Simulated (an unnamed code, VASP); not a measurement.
# Cross-check of TiFe between VASP and the unnamed code

One calculation is typed for both programs; each brings its own data sets and cutoff. How far apart do they land? The cell is taken from a series of VASP runs on this material, whose earlier steps may have relaxed, scaled or displaced it; both programs get it as it stands.

Method: plane waves, with VASP 6.6.1 beside it; relaxation of cell and atoms at PBEsol and relaxation of cell and atoms at PBE, in the unnamed code.

**1. The structure**

It takes space group Pm-3m (No. 221, cubic). Conventional cell: a = 2.913 Å, b = 2.913 Å, c = 2.913 Å, α = 90.00°, β = 90.00°, γ = 90.00°. Nearest to Fe lie 8 Ti at 2.52 Å. Ti has 8 Fe at 2.52 Å nearest. Farther neighbours are not listed.

**2. VASP: relaxation of cell and atoms, PBEsol**

The relaxed volume is the usual yardstick between codes: its relative difference is about their pressure difference at one cell divided by the bulk modulus.

Lines of VASP's logs that name or quote its potential files are left out.

Contents of INCAR:

```
SYSTEM = TiFe
PREC = Accurate
ENCUT = 450
EDIFF = 1E-06
NELM = 100
ISMEAR = 1
SIGMA = 0.15
LREAL = .FALSE.
ALGO = Normal
GGA = PS
NBANDS = 17
ISPIN = 2
MAGMOM = 3 1
LMAXMIX = 4
LORBIT = 11
LWAVE = .FALSE.
LCHARG = .FALSE.
KPAR = 4
IBRION = 2
NSW = 50
ISIF = 3
EDIFFG = -0.004
```

Contents of POSCAR:

```
TiFe
1.0
    2.9132997678      0.0000000000      0.0000000000
    0.0000000000      2.9132997678      0.0000000000
    0.0000000000      0.0000000000      2.9132997678
Fe Ti
1 1
Direct
    0.0000000000      0.0000000000      0.0000000000
    0.5000000000      0.5000000000      0.5000000000
```

Contents of KPOINTS:

```
Automatic mesh
0
Gamma
16 16 16
0 0 0
```

The projector-augmented-wave data sets are Fe and Ti_sv (PBE family, release 64).

Command:

```
> mpirun -np 4 vasp_std
```

Numbers of over 12 decimals in the logs are rounded to 6 here.

What it wrote:

```text
[banner, memory and clock lines left out]
running    4 mpi-ranks, on    1 nodes
 distrk:  each k-point on    1 cores,    4 groups
 distr:  one band on    1 cores,    1 groups

 POSCAR found type information on POSCAR FeTi
 POSCAR found :  2 types and       2 ions
|                                                                             |
|               ----> ADVICE to this user running VASP <----                  |
|                                                                             |
|     You enforced a specific xc type in the INCAR file but a different       |
|     [... a line on the potential file left out ...]
|     I HOPE YOU KNOW WHAT YOU ARE DOING!                                     |
|                                                                             |

 LDA part: xc-table for (Slater+PW92), standard interpolation
 POSCAR, INCAR and KPOINTS ok, starting setup
 FFT: planning ... GRIDC
 FFT: planning ... GRID_SOFT
 FFT: planning ... GRID
 WAVECAR not read
 entering main loop
       N       E                     dE             d eps       ncg     rms          rms(c)
DAV:   1     0.150139034880E+03    0.15014E+03   -0.95545E+03 11620   0.140E+03
DAV:   2    -0.679011211422E+01   -0.15693E+03   -0.15148E+03 11707   0.338E+02
DAV:   3    -0.190316582179E+02   -0.12242E+02   -0.12055E+02 17615   0.899E+01
DAV:   4    -0.195308238365E+02   -0.49917E+00   -0.49694E+00 13819   0.145E+01
DAV:   5    -0.195475881491E+02   -0.16764E-01   -0.16760E-01 14840   0.261E+00    0.203E+01
DAV:   6    -0.209598378739E+02   -0.14122E+01   -0.23431E+01 11659   0.632E+01    0.171E+01
DAV:   7    -0.191969315163E+02    0.17629E+01   -0.24580E+01 14732   0.513E+01    0.131E+01
DAV:   8    -0.182348501896E+02    0.96208E+00   -0.46770E+00 15244   0.217E+01    0.332E+00
DAV:   9    -0.182077193803E+02    0.27131E-01   -0.13780E-01 14300   0.371E+00    0.207E+00
DAV:  10    -0.182146530921E+02   -0.69337E-02   -0.13471E-01 14959   0.343E+00    0.101E+00
DAV:  11    -0.182114577118E+02    0.31954E-02   -0.14108E-02 14082   0.138E+00    0.286E-01
DAV:  12    -0.182115927984E+02   -0.13509E-03   -0.21714E-03 14238   0.511E-01    0.117E-01
DAV:  13    -0.182115107226E+02    0.82076E-04   -0.21617E-04 15786   0.156E-01    0.597E-02
DAV:  14    -0.182114949324E+02    0.15790E-04   -0.13192E-05 14524   0.326E-02    0.287E-02
DAV:  15    -0.182114900761E+02    0.48564E-05   -0.14174E-05 12445   0.390E-02    0.149E-02
DAV:  16    -0.182114897516E+02    0.32445E-06   -0.18307E-06  6899   0.141E-02
   1 F= -.18211490E+02 E0= -.18211860E+02  d E =-.182115E+02  mag=    -0.0000
 curvature:   0.00 expect dE= 0.000E+00 dE for cont linesearch  0.000E+00
 trial: gam= 0.00000 g(F)=  0.000E+00 g(S)=  0.758E-04 ort = 0.000E+00 (trialstep = 0.100E+01)
 search vector abs. value=  0.758E-04
 bond charge predicted
       N       E                     dE             d eps       ncg     rms          rms(c)
DAV:   1    -0.182128082541E+02   -0.13182E-02   -0.29553E-02 11774   0.240E+00    0.342E-01
DAV:   2    -0.182131184769E+02   -0.31022E-03   -0.14755E-02 12692   0.149E+00    0.490E-01
DAV:   3    -0.182117256715E+02    0.13928E-02   -0.12045E-02 16245   0.116E+00    0.202E-01
DAV:   4    -0.182114377392E+02    0.28793E-03   -0.95013E-04 15552   0.297E-01    0.324E-02
DAV:   5    -0.182114562670E+02   -0.18528E-04   -0.49797E-05 16470   0.419E-02    0.291E-02
DAV:   6    -0.182114717757E+02   -0.15509E-04   -0.32323E-05 18783   0.284E-02    0.162E-02
DAV:   7    -0.182114756845E+02   -0.39087E-05   -0.89778E-06 13247   0.228E-02    0.278E-03
DAV:   8    -0.182114757183E+02   -0.33886E-07   -0.12122E-06  9564   0.711E-03
   2 F= -.18211476E+02 E0= -.18211848E+02  d E =0.140333E-04  mag=     0.0000
 trial-energy change:    0.000014  1 .order    0.000004   -0.000076    0.000084
 step:   0.3857(harm=  0.4747)  dis= 0.00000  next Energy=   -18.211504 (dE=-0.140E-04)
 bond charge predicted
       N       E                     dE             d eps       ncg     rms          rms(c)
DAV:   1    -0.182120103011E+02   -0.53462E-03   -0.11140E-02 11777   0.148E+00    0.210E-01
DAV:   2    -0.182121140945E+02   -0.10379E-03   -0.55221E-03 12723   0.910E-01    0.297E-01
DAV:   3    -0.182116046680E+02    0.50943E-03   -0.45294E-03 16251   0.708E-01    0.125E-01
DAV:   4    -0.182114935068E+02    0.11116E-03   -0.36648E-04 15442   0.185E-01    0.194E-02
DAV:   5    -0.182114998922E+02   -0.63853E-05   -0.18418E-05 16401   0.267E-02    0.179E-02
DAV:   6    -0.182115048419E+02   -0.49497E-05   -0.12282E-05 17564   0.171E-02    0.987E-03
DAV:   7    -0.182115058785E+02   -0.10367E-05   -0.33899E-06 11672   0.140E-02    0.156E-03
DAV:   8    -0.182115059212E+02   -0.42698E-07   -0.44686E-07  6806   0.454E-03
   3 F= -.18211506E+02 E0= -.18211877E+02  d E =-.161696E-04  mag=    -0.0000
 curvature:  -0.23 expect dE=-0.216E-06 dE for cont linesearch -0.216E-06
 trial: gam= 0.00000 g(F)=  0.325E-64 g(S)=  0.937E-06 ort =-0.843E-05 (trialstep = 0.877E+00)
 search vector abs. value=  0.937E-06
 reached required accuracy - stopping structural energy minimisation
```

Hardware: 4 MPI ranks of AMD EPYC 9R14 (Zen 4), shared host.

Parts of OUTCAR (step 2):

```text
ion  position               nearest neighbor table
   1  0.000  0.000  0.000-   2 2.52   2 2.52   2 2.52   2 2.52   2 2.52   2 2.52   2 2.52   2 2.52

  LATTYP: Found a simple cubic cell.
 ALAT       =     2.9132997678

 Subroutine GETGRP returns: Found 48 space group operations
 (whereof 48 operations were pure point group operations)

The static configuration has the point symmetry O_h .

 Found    165 irreducible k-points:

   k-points           NKPTS =    165   k-points in BZ     NKDIM =    165   number of bands    NBANDS=     17

   dimension x,y,z NGX =    20 NGY =   20 NGZ =   20
   dimension x,y,z NGXF=    40 NGYF=   40 NGZF=   40

   ENCUT  =  450.0 eV  33.07 Ry    5.75 a.u.   5.04  5.04  5.04*2*pi/ulx,y,z

   NELECT =      20.0000    total number of electrons

 k-points in reciprocal lattice and weights: Automatic mesh
   0.00000000  0.00000000  0.00000000       0.000
   0.06250000  0.00000000  0.00000000       0.001
   0.12500000  0.00000000  0.00000000       0.001
   0.18750000  0.00000000  0.00000000       0.001
   0.25000000  0.00000000  0.00000000       0.001
   0.31250000  0.00000000  0.00000000       0.001
   0.37500000  0.00000000  0.00000000       0.001
   0.43750000  0.00000000  0.00000000       0.001
   0.50000000  0.00000000  0.00000000       0.001
[...]
0.50000000  0.50000000  0.43750000       0.001
   0.50000000  0.50000000  0.50000000       0.000

 average (electrostatic) potential at core
       1 -40.2405       2 -71.7072

 E-fermi :   8.8044

 spin component 1
 k-point     1 :       0.0000    0.0000    0.0000
  band No.  band energies     occupation
    ...
      6       4.8168      1.00000
      7       4.8168      1.00000
      8       7.7619      1.00000
      9       7.7619      1.00000
     10       7.7619      1.00000
     11      10.1202     -0.00000
     12      10.1202     -0.00000
     13      12.1809      0.00000
     14      12.1809      0.00000
     15      12.1809      0.00000
    ...

 k-point     2 :       0.0625    0.0000    0.0000
  band No.  band energies     occupation
    ...
      6       4.8572      1.00000
      7       4.8628      1.00000
      8       7.7556      1.00000
      9       7.7556      1.00000
     10       7.7807      1.00000
     11      10.0683     -0.00000
     12      10.1404     -0.00000
     13      12.0525      0.00000
     14      12.0525      0.00000
     15      12.1567      0.00000
    ...

 k-point     3 :       0.1250    0.0000    0.0000
  band No.  band energies     occupation
    ...
      6       4.9771      1.00000
      7       4.9925      1.00000
      8       7.7388      1.00000
      9       7.7388      1.00000
     10       7.8354      1.00000
     11       9.9149     -0.00000
     12      10.1950     -0.00000
     13      11.7153     -0.00000
     14      11.7153     -0.00000
     15      12.0865      0.00000
    ...

 k-point     4 :       0.1875    0.0000    0.0000
  band No.  band energies     occupation
    ...
      6       5.1722      1.00000
      7       5.1807      1.00000
      8       7.7180      1.00000
      9       7.7180      1.00000
     10       7.9208      1.00000
     11       9.6687     -0.00000
     12      10.2632     -0.00000
     13      11.2688     -0.00000
     14      11.2688     -0.00000
     15      11.9780      0.00000
    ...

 k-point     5 :       0.2500    0.0000    0.0000
  band No.  band energies     occupation
    ...
      6       5.3861      1.00000
      7       5.4344      1.00000
      8       7.7006      1.00000
      9       7.7006      1.00000
     10       8.0276      1.00000
     11       9.3447     -0.00000
     12      10.3029     -0.00000
     13      10.8014     -0.00000
     14      10.8014     -0.00000
     15      11.8438      0.00000
    ...

 k-point     6 :       0.3125    0.0000    0.0000
  band No.  band energies     occupation
    ...
      6       5.5493      1.00000
      7       5.7497      1.00000
      8       7.6927      1.00000
      9       7.6927      1.00000
     10       8.1424      1.00000
     11       8.9658     -0.03132
     12      10.2514     -0.00000
     13      10.3750     -0.00000
     14      10.3750     -0.00000
     15      11.7016     -0.00000
    ...

  Total        0.0035990      0.0035990      0.0035990     -0.0000000      0.0000000     -0.0000000
  in kB        0.2334150      0.2334150      0.2334150     -0.0000000      0.0000000     -0.0000000
  external PRESSURE =       0.2334150 kB  Pullay stress =       0.0000000 kB

  energy-cutoff  :      450.00
  volume of cell :       24.70
      direct lattice vectors                 reciprocal lattice vectors
     2.912422429 -0.000000000 -0.000000000     0.343356784  0.000000000  0.000000000
    -0.000000000  2.912422429 -0.000000000     0.000000000  0.343356784 -0.000000000
    -0.000000000  0.000000000  2.912422429     0.000000000  0.000000000  0.343356784

 POSITION                                       TOTAL-FORCE (eV/Angst)
 -----------------------------------------------------------------------------------
      0.00000      0.00000      0.00000         0.000000     -0.000000      0.000000
      1.45621      1.45621      1.45621        -0.000000      0.000000      0.000000
 -----------------------------------------------------------------------------------
    total drift:                               -0.000000      0.000000      0.000000

  FREE ENERGIE OF THE ION-ELECTRON SYSTEM (eV)
  ---------------------------------------------------
  free  energy   TOTEN  =       -18.2115059212 eV

  energy  without entropy=      -18.2126180564  energy(sigma->0) =      -18.21187663

 reached required accuracy - stopping structural energy minimisation

 total charge
# of ion       s       p       d       tot
------------------------------------------
    1        0.531   0.518   6.415   7.464
    2        2.276   6.220   1.941  10.436
--------------------------------------------------
tot          2.807   6.737   8.356  17.900

 magnetization (x)
# of ion       s       p       d       tot
------------------------------------------
    1        0.000  -0.000  -0.000  -0.000
    2        0.000   0.000   0.000   0.000
--------------------------------------------------
tot          0.000   0.000  -0.000  -0.000

[... 2 further parts left out ...]
```

The moments of VASP's start collapse, so its state is non-magnetic. LASPH is off, so gradient terms of the non-spherical density inside the spheres are left out; for open d or f shells this can shift gaps and moments. The PAW data sets were made with PBE, which is usual practice but a small mismatch for other functionals. The run keeps the 48 symmetry operations of its start, so it cannot find a distortion of lower symmetry.

[end of part 1 of 2]

[Lines on the potential files, build, host, timing and source positions are cut from VASP's logs without a mark.]

[Logs are printed without paths, hosts, clocks, repeated set-up lines and the standing remarks that a program may print on its own settings, such as how far it seeks lower states.]

[Hosts, paths, dates, database ids (printed as entryN), source tags and the programs' standing remarks are cut or masked in the printed files.]
